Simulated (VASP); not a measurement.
# Si16CO in VASP: notebook

Runs on Si16CO. Level: PBE+D3(BJ). Tasks: single point.

Everything below comes from runs of VASP 6.6.1. Logs are shortened: lines on timing, memory, paths and dates and some standing lists are left out, and cuts for length are marked.

## 1. The cell of the first run

The cell holds a slab with vacuum, 18 atoms: a = 7.631 Å, b = 6.313 Å, c = 23.382 Å, α = 90.00°, β = 90.00°, γ = 90.00°.

## 2. Single point, PBE+D3(BJ)

INCAR

```
SYSTEM = Si16CO
PREC = Accurate ; ENCUT = 520
EDIFF = 1E-6 ; ISMEAR = 0
SIGMA = 0.05 ; LREAL = .False.
LASPH = .True. ; NELM = 120
ALGO = Normal ; ISIF = 2
LWAVE = .False. ; LCHARG = .True.
LDIPOL = .True. ; IDIPOL = 3
DIPOL = 0.5 0.5 0.294 ; GGA = PE
IVDW = 12 ; LELF = .True.
LVHAR = .True. ; LVACPOTAV = .True.
NBANDS = 52 ; GGA_COMPAT = .False.
NELMDL = -8
```

KPOINTS

```
Automatic mesh
0
Gamma
  4 4 1
  0 0 0
```

POSCAR

```
Si16CO
1.0
    7.6310340394      0.0000000000      0.0000000000
    0.0000000000      6.3129357895      0.0000000000
    0.0000000000      0.0000000000     23.3818711397
Si O C
16 1 1
Direct
    0.0000000000      0.9369021388      0.1710727074
    0.5000000000      0.9369021388      0.1710727074
    0.0000000000      0.5630978612      0.1710727074
    0.5000000000      0.5630978612      0.1710727074
    0.2500000000      0.4369021388      0.2181794972
    0.7500000000      0.4369021388      0.2181794972
    0.2500000000      0.0630978612      0.2181794972
    0.7500000000      0.0630978612      0.2181794972
    0.2500000000      0.9332664454      0.3129675409
    0.7500000000      0.9332664454      0.3129675409
    0.2500000000      0.5667335546      0.3129675409
    0.7500000000      0.5667335546      0.3129675409
    0.0000000000      0.4266292815      0.3520621207
    0.5000000000      0.4266292815      0.3520621207
    0.0000000000      0.0733707185      0.3520621207
    0.5000000000      0.0733707185      0.3520621207
    0.2500000000      0.6766292815      0.5103043751
    0.2500000000      0.6766292815      0.5594877784
```

Potentials or basis: VASP PAW PBE potentials, release 64 (Si, O, C).

Started as:

```
$ cat potpaw_PBE.64/Si/POTCAR potpaw_PBE.64/O/POTCAR potpaw_PBE.64/C/POTCAR > POTCAR
$ mpirun -np 1 vasp_std > vasp.out
```

OUTCAR:

```text
SYSTEM = Si16CO
   PREC = Accurate
   ENCUT = 520
   EDIFF = 1E-6
   ISMEAR = 0
   LREAL = .False.
   LASPH = .True.
   NELM = 120
   ISIF = 2
   GGA = PE
   IVDW = 12
   NELMDL = -8
 IVDW          = 12

 ion  position               nearest neighbor table
   1  0.000  0.937  0.171-   7 2.34   8 2.34   3 2.36
   2  0.500  0.937  0.171-   7 2.34   8 2.34   4 2.36
   3  0.000  0.563  0.171-   5 2.34   6 2.34   1 2.36
   4  0.500  0.563  0.171-   5 2.34   6 2.34   2 2.36
   5  0.250  0.437  0.218-   3 2.34   4 2.34   7 2.36  11 2.36
   6  0.750  0.437  0.218-   3 2.34   4 2.34   8 2.36  12 2.36
   7  0.250  0.063  0.218-   1 2.34   2 2.34   5 2.36   9 2.36
   8  0.750  0.063  0.218-   1 2.34   2 2.34   6 2.36  10 2.36
   9  0.250  0.933  0.313-  15 2.29  16 2.29  11 2.31   7 2.36
  10  0.750  0.933  0.313-  15 2.29  16 2.29  12 2.31   8 2.36
  11  0.250  0.567  0.313-  13 2.29  14 2.29   9 2.31   5 2.36
  12  0.750  0.567  0.313-  13 2.29  14 2.29  10 2.31   6 2.36
  13  0.000  0.427  0.352-  15 2.23  12 2.29  11 2.29
  14  0.500  0.427  0.352-  16 2.23  12 2.29  11 2.29
  15  0.000  0.073  0.352-  13 2.23  10 2.29   9 2.29
  16  0.500  0.073  0.352-  14 2.23  10 2.29   9 2.29
  17  0.250  0.677  0.510-  18 1.15
  18  0.250  0.677  0.559-  17 1.15

  LATTYP: Found a simple orthorhombic cell.
 ALAT       =     6.3129357895
 B/A-ratio  =     1.2087932293
 C/A-ratio  =     3.7038030988

  Lattice vectors:

 A1 = (   0.0000000000,  -6.3129357895,   0.0000000000)
 A2 = (   7.6310340394,   0.0000000000,   0.0000000000)
 A3 = (   0.0000000000,   0.0000000000,  23.3818711397)

Analysis of symmetry for initial positions (statically):
=====================================================================
 Subroutine PRICEL returns:
 Original cell was already a primitive cell.

 Routine SETGRP: Setting up the symmetry group for a
 simple orthorhombic supercell.

 Subroutine GETGRP returns: Found  2 space group operations
 (whereof  1 operations were pure point group operations)
 out of a pool of  8 trial point group operations.

The static configuration has the point symmetry C_1 .
 The point group associated with its full space group is C_1h.

Analysis of symmetry for dynamics (positions and initial velocities):
=====================================================================
 Subroutine PRICEL returns:
 Original cell was already a primitive cell.

 Routine SETGRP: Setting up the symmetry group for a
 simple orthorhombic supercell.

 Subroutine GETGRP returns: Found  2 space group operations
 (whereof  1 operations were pure point group operations)
 out of a pool of  8 trial point group operations.

The dynamic configuration has the point symmetry C_1 .
 The point group associated with its full space group is C_1h.

 Subroutine INISYM returns: Found  2 space group operations
 (whereof  1 operations are pure point group operations),
 and found     1 'primitive' translations

----------------------------------------------------------------------------------------

                                     Primitive cell

  volume of cell :    1126.4036

  direct lattice vectors                    reciprocal lattice vectors
     7.631034039  0.000000000  0.000000000     0.131043840  0.000000000  0.000000000
     0.000000000  6.312935790  0.000000000     0.000000000  0.158404906  0.000000000
     0.000000000  0.000000000 23.381871140     0.000000000  0.000000000  0.042768177

  length of vectors
     7.631034039  6.312935790 23.381871140     0.131043840  0.158404906  0.042768177

  position of ions in fractional coordinates (direct lattice)
     0.000000000  0.936902139  0.171072707
     0.500000000  0.936902139  0.171072707
     0.000000000  0.563097861  0.171072707
     0.500000000  0.563097861  0.171072707
     0.250000000  0.436902139  0.218179497
     0.750000000  0.436902139  0.218179497
[... 10 lines left out ...]
     0.250000000  0.676629281  0.510304375
     0.250000000  0.676629281  0.559487778

  ion indices of the primitive-cell ions
   primitive index   ion index
                 1           1
                 2           2
                 3           3
                 4           4
                 5           5
                 6           6
[... 10 lines left out ...]
                17          17
                18          18

----------------------------------------------------------------------------------------

 KPOINTS: Automatic mesh

Automatic generation of k-mesh.
 Grid dimensions read from file:
 generate k-points for:    4    4    1

 Generating k-lattice:

  Cartesian coordinates                     Fractional coordinates (reciprocal lattice)
     0.032760960  0.000000000  0.000000000     0.250000000  0.000000000  0.000000000
     0.000000000  0.039601226  0.000000000     0.000000000  0.250000000  0.000000000
     0.000000000  0.000000000  0.042768177     0.000000000  0.000000000  1.000000000

  Length of vectors
     0.032760960  0.039601226  0.042768177

  Shift w.r.t. Gamma in fractional coordinates (k-lattice)
     0.000000000  0.000000000  0.000000000

 Subroutine IBZKPT returns following result:
 ===========================================

 Found      9 irreducible k-points:

 Following reciprocal coordinates:
            Coordinates               Weight
  0.000000  0.000000  0.000000      1.000000
  0.250000  0.000000  0.000000      2.000000
  0.500000  0.000000  0.000000      1.000000
  0.000000  0.250000  0.000000      2.000000
  0.250000  0.250000  0.000000      4.000000
  0.500000  0.250000  0.000000      2.000000
  0.000000  0.500000  0.000000      1.000000
  0.250000  0.500000  0.000000      2.000000
  0.500000  0.500000  0.000000      1.000000
   k-points           NKPTS =      9   k-points in BZ     NKDIM =      9   number of bands    NBANDS=     52
   number of dos      NEDOS =    301   number of ions     NIONS =     18
   total plane-waves  NPLWV = 518400
   dimension x,y,z NGX =    60 NGY =   48 NGZ =  180
   dimension x,y,z NGXF=   120 NGYF=   96 NGZF=  360
   ions per type =              16   1   1
   NGX,Y,Z   is equivalent  to a cutoff of  13.07, 12.64, 12.80 a.u.
   NGXF,Y,Z  is equivalent  to a cutoff of  26.14, 25.28, 25.60 a.u.
 SYSTEM =  Si16CO
   PREC   = accura    normal or accurate (medium, high low for compatibility)
   ISTART =      0    job   : 0-new  1-cont  2-samecut
   ICHARG =      2    charge: 1-file 2-atom 10-const
   ISPIN  =      1    spin polarized calculation?
   LNONCOLLINEAR =      F non collinear calculations
   LSORBIT =      F    spin-orbit coupling
   LASPH  =      T    aspherical Exc in radial PAW
   ENCUT  =  520.0 eV  38.22 Ry    6.18 a.u.  14.19 11.74 43.47*2*pi/ulx,y,z
   NELM   =    120;   NELMIN=  2; NELMDL= -8     # of ELM steps
   EDIFF  = 0.1E-05   stopping-criterion for ELM
   LREAL  =      F    real-space projection
   EDIFFG = 0.1E-04   stopping-criterion for IOM
   NSW    =      0    number of steps for IOM
   IBRION =     -1    ionic relax: 0-MD 1-quasi-New 2-CG
   NFREE  =      0    steps in history (QN), initial steepest desc. (CG)
   ISIF   =      2    stress and relaxation
   ISYM   =      2    0-nonsym 1-usesym 2-fastsym
   POTIM  = 0.5000    time-step for ionic-motion
   TEBEG  =    0.0;   TEEND  =   0.0 temperature during run
   PSTRESS=    0.0 pullay stress
   NELECT =      74.0000    total number of electrons
   NUPDOWN=      -1.0000    fix difference up-down
   EMIN   =  10.00;   EMAX   =-10.00  energy-range for DOS
   EFERMI =   0.00;   METHOD = LEGACY
   ISMEAR =     0;   SIGMA  =   0.05  broadening in eV -4-tet -1-fermi 0-gaus
   EFERMI_NEDOS =   21; number of points for ismear=-14 and -15
   IALGO  =     38    algorithm
   IMIX   =      4    mixing-type and parameters
     AMIX     =   0.40;   BMIX     =  1.00
     AMIX_MAG =   1.60;   BMIX_MAG =  1.00
  volume/ion in A,a.u.               =      62.58       422.30
  Fermi-wavevector in a.u.,A,eV,Ry     =   0.660573  1.248302  5.936991  0.436357
  Thomas-Fermi vector in A             =   1.733063
   LORBIT       =      0    0 simple, 1 ext, 2 COOP (PROOUT), +10 PAW based schemes
   GGA     = PE    functional components
   LHFCALC =     F    Hartree Fock is set to
   AEXX    =    0.0000 exact exchange contribution
   IVDW    =    12    specifies the selected vdW correction
   LEPSILON=     F    determine dielectric tensor
   LRPA    =     F    only Hartree local field effects (RPA)
 non-spin polarized calculation
 Gauss-broadening in eV      SIGMA  =   0.05
  energy-cutoff  :      520.00
  volume of cell :     1126.40
 maximum number of plane-waves:     30368
 NGX is ok and might be reduce to    60
   NGX = 29   NGY = 23   NGZ = 87

 dipolmoment           0.000000      0.000000      0.000043 electrons x Angstroem

 number of electron      74.0000003 magnetization

 dipolmoment           0.000000      0.000000     -0.006358 electrons x Angstroem

 Free energy of the ion-electron system (eV)
  ---------------------------------------------------
  ext. energy  EPLUGINS =         0.00000000
  ---------------------------------------------------
  free energy    TOTEN  =       -93.56220391 eV

  energy without entropy =      -93.55758190  energy(sigma->0) =      -93.55989290

 E-fermi :  -1.5497     XC(G=0):  -3.6841

 val. band max:       -1.6005211522   @ k =   0.0000   0.2500   0.0000
 cond. band min:      -1.5036285737   @ k =   0.2500   0.5000   0.0000
 fundamental gap:      0.0968925786
 Fermi energy:        -1.5496938902

 k-point     1 :       0.0000    0.0000    0.0000
  band No.  band energies     occupation
      1     -26.1578      2.00000
      2     -13.2050      2.00000
      3     -11.8900      2.00000
      4     -11.5132      2.00000
      5     -11.0697      2.00000
      6     -10.8385      2.00000
[... 41 lines left out ...]
     48       1.5005      0.00000
     49       1.5148      0.00000

 k-point     2 :       0.2500    0.0000    0.0000
  band No.  band energies     occupation
      1     -26.1578      2.00000
      2     -13.0679      2.00000
      3     -12.0384      2.00000
      4     -11.7506      2.00000
      5     -11.0699      2.00000
      6     -10.6993      2.00000
[... 41 lines left out ...]
     48       1.2706      0.00000
     49       1.3701      0.00000

 k-point     3 :       0.5000    0.0000    0.0000
  band No.  band energies     occupation
      1     -26.1578      2.00000
      2     -12.6655      2.00000
      3     -12.6644      2.00000
      4     -11.3400      2.00000
      5     -11.3397      2.00000
      6     -11.0688      2.00000
[... 41 lines left out ...]
     48       2.0610      0.00000
     49       2.0622      0.00000

 k-point     4 :       0.0000    0.2500    0.0000
  band No.  band energies     occupation
      1     -26.1578      2.00000
      2     -13.0025      2.00000
      3     -11.6954      2.00000
      4     -11.5064      2.00000
      5     -11.3280      2.00000
      6     -11.0693      2.00000
[... 197 lines left out ...]
     48       0.7429      0.00000
     49       0.8047      0.00000

 k-point     8 :       0.2500    0.5000    0.0000
  band No.  band energies     occupation
      1     -26.1578      2.00000
      2     -12.3080      2.00000
      3     -12.2389      2.00000
      4     -11.2778      2.00000
      5     -11.2774      2.00000
      6     -11.0713      2.00000
[... 41 lines left out ...]
     48       1.1297      0.00000
     49       1.1858      0.00000

 k-point     9 :       0.5000    0.5000    0.0000
  band No.  band energies     occupation
      1     -26.1578      2.00000
      2     -11.9061      2.00000
      3     -11.9054      2.00000
      4     -11.8526      2.00000
      5     -11.8513      2.00000
      6     -11.0699      2.00000
[... 41 lines left out ...]
     48       1.8127      0.00000
     49       1.8129      0.00000
 [bands above 49 left out]

------------------------ aborting loop because EDIFF is reached ----------------------------------------

 Edisp (eV)   -4.23951

 E8    (eV) :    -1.8294

  FORCE on cell =-STRESS in cart. coord.  units (eV):
  Direction    XX          YY          ZZ          XY          YZ          ZX
  --------------------------------------------------------------------------------------
  -------------------------------------------------------------------------------------
  Total       3.68251    -2.10544    -4.36766     0.00000     0.00158     0.00000
  in kB       5.23794    -2.99475    -6.21248     0.00000     0.00224     0.00000
  external pressure =       -1.32 kB  Pullay stress =        0.00 kB

 VOLUME and BASIS-vectors are now :
 -----------------------------------------------------------------------------
  energy-cutoff  :      520.00
  volume of cell :     1126.40
      direct lattice vectors                 reciprocal lattice vectors
     7.631034039  0.000000000  0.000000000     0.131043840  0.000000000  0.000000000
     0.000000000  6.312935790  0.000000000     0.000000000  0.158404906  0.000000000
     0.000000000  0.000000000 23.381871140     0.000000000  0.000000000  0.042768177

 POSITION                                       TOTAL-FORCE (eV/Angst)
 -----------------------------------------------------------------------------------
      0.00000      5.91460      4.00000         0.000262     -0.778223      0.627233
      3.81552      5.91460      4.00000        -0.000262     -0.778223      0.627233
      0.00000      3.55480      4.00000        -0.000513      0.778176      0.626023
      3.81552      3.55480      4.00000         0.000513      0.778176      0.626023
      1.90776      2.75814      5.10144         0.000000      0.014236     -0.586445
      5.72328      2.75814      5.10144         0.000000      0.014154     -0.588593
[... 10 lines left out ...]
      1.90776      4.27152     11.93187         0.000000      0.001156      0.701135
      1.90776      4.27152     13.08187         0.000000     -0.000939     -0.746061
 -----------------------------------------------------------------------------------
    total drift:                                0.000000     -0.000255      0.000652

  FREE ENERGIE OF THE ION-ELECTRON SYSTEM (eV)
  ---------------------------------------------------
  free  energy   TOTEN  =       -97.8017111136 eV

  energy  without entropy=      -97.7970891029  energy(sigma->0) =      -97.79940011

 vacuum level on the upper side and lower side of the slab         3.158         3.182
```

Wall time 35 min (1 thread of Oxide Virtual Turin-like, shared host); peak memory 1.1 GiB.

Results:

* Free energy: -97.8017 eV
* Largest force: 1.000 eV/Å
* Band gap on the k mesh: zero (bands 37 and 38 overlap by 0.35 eV)
* Dispersion energy per atom: -0.236 eV

Forces in eV/Å, atoms in the order of the input:
```
Si   0.000 -0.778  0.627
Si   0.000 -0.778  0.627
Si  -0.001  0.778  0.626
Si   0.001  0.778  0.626
Si   0.000  0.014 -0.586
Si   0.000  0.014 -0.589
Si   0.000 -0.015 -0.588
Si   0.000 -0.014 -0.590
Si   0.000 -0.003 -0.001
Si   0.000 -0.002 -0.002
Si   0.000  0.004  0.002
Si   0.000  0.002 -0.002
Si   0.004 -0.067 -0.027
Si  -0.004 -0.067 -0.027
Si   0.003  0.067 -0.026
Si  -0.003  0.067 -0.026
O    0.000  0.001  0.701
C    0.000 -0.001 -0.746
```

Levels at points of the mesh, in eV from the Fermi level:
| k point | band 35 | band 36 | band 37 | band 38 | band 39 | band 40 |
| --- | --- | --- | --- | --- | --- | --- |
| (0.00, 0.00, 0.00) | -0.60 | -0.10 | -0.07 | 0.06 | 0.28 | 1.20 |
| (0.50, 0.00, 0.00) | -1.17 | -0.11 | -0.11 | 0.73 | 0.74 | 1.36 |
| (0.00, 0.50, 0.00) | -0.98 | -0.97 | -0.52 | 0.23 | 0.44 | 0.74 |
| (0.50, 0.50, 0.00) | -0.66 | -0.46 | -0.46 | 0.28 | 0.28 | 0.52 |

## 3. Single point, PBE+D3(BJ)

INCAR

```
SYSTEM = Si16CO
PREC = Accurate
ENCUT = 520
EDIFF = 1E-6
ISMEAR = 0
SIGMA = 0.05
LREAL = .False.
LASPH = .True.
NELM = 120
ALGO = Normal
ISIF = 2
LWAVE = .False.
LCHARG = .False.
LDIPOL = .True.
IDIPOL = 3
DIPOL = 0.5 0.5 0.294
GGA = PE
IVDW = 12
NBANDS = 52
GGA_COMPAT = .False.
NELMDL = -8
```

KPOINTS

```
regular mesh
0
Gamma
  4 4 1
  0 0 0
```

Edit POSCAR of step 2 so:

```diff
@@ -24,3 +24,3 @@
     0.5000000000      0.0733707185      0.3520621207
-    0.2500000000      0.6766292815      0.5103043751
-    0.2500000000      0.6766292815      0.5594877784
+    0.2500000000      1.1766292815      0.5103043751
+    0.2500000000      1.1766292815      0.5594877784
```

Potentials or basis: VASP PAW PBE potentials, release 64 (Si, O, C).

Started as:

```
$ cat potpaw_PBE.64/Si/POTCAR potpaw_PBE.64/O/POTCAR potpaw_PBE.64/C/POTCAR > POTCAR
$ mpirun -np 1 vasp_std > vasp.out
```

It took 34 min on 1 thread of Oxide Virtual Turin-like, shared host; peak memory 1.2 GiB.

The run converged. Its results:

```yaml
Free_energy: -97.8010 eV
Largest_force: 0.998 eV/Å
Band_gap_on_the_k_mesh: zero (bands 37 and 38 overlap by 0.36 eV)
Dispersion_energy_per_atom: -0.236 eV
```

Forces in eV/Å, atoms in the order of the input:
```
Si   0.000 -0.776  0.626
Si   0.000 -0.776  0.626
Si   0.001  0.776  0.627
Si  -0.001  0.776  0.627
Si   0.000  0.014 -0.590
Si   0.000  0.014 -0.591
Si   0.000 -0.013 -0.589
Si   0.000 -0.014 -0.590
Si   0.000 -0.004  0.003
Si   0.000 -0.001 -0.004
Si   0.000  0.002 -0.002
Si   0.000  0.001 -0.004
Si  -0.001 -0.067 -0.025
Si   0.001 -0.067 -0.025
Si   0.000  0.067 -0.028
Si   0.000  0.067 -0.028
O    0.000 -0.001  0.710
C    0.000  0.001 -0.744
```

Levels at points of the mesh, in eV from the Fermi level:
| k point | band 35 | band 36 | band 37 | band 38 | band 39 | band 40 |
| --- | --- | --- | --- | --- | --- | --- |
| (0.00, 0.00, 0.00) | -0.60 | -0.10 | -0.07 | 0.06 | 0.29 | 1.20 |
| (0.50, 0.00, 0.00) | -1.17 | -0.11 | -0.11 | 0.73 | 0.73 | 1.36 |
| (0.00, 0.50, 0.00) | -0.98 | -0.97 | -0.53 | 0.23 | 0.44 | 0.74 |
| (0.50, 0.50, 0.00) | -0.65 | -0.46 | -0.46 | 0.28 | 0.28 | 0.52 |

The gap in the log of VASP goes by the Fermi energy; the results here count the filled bands.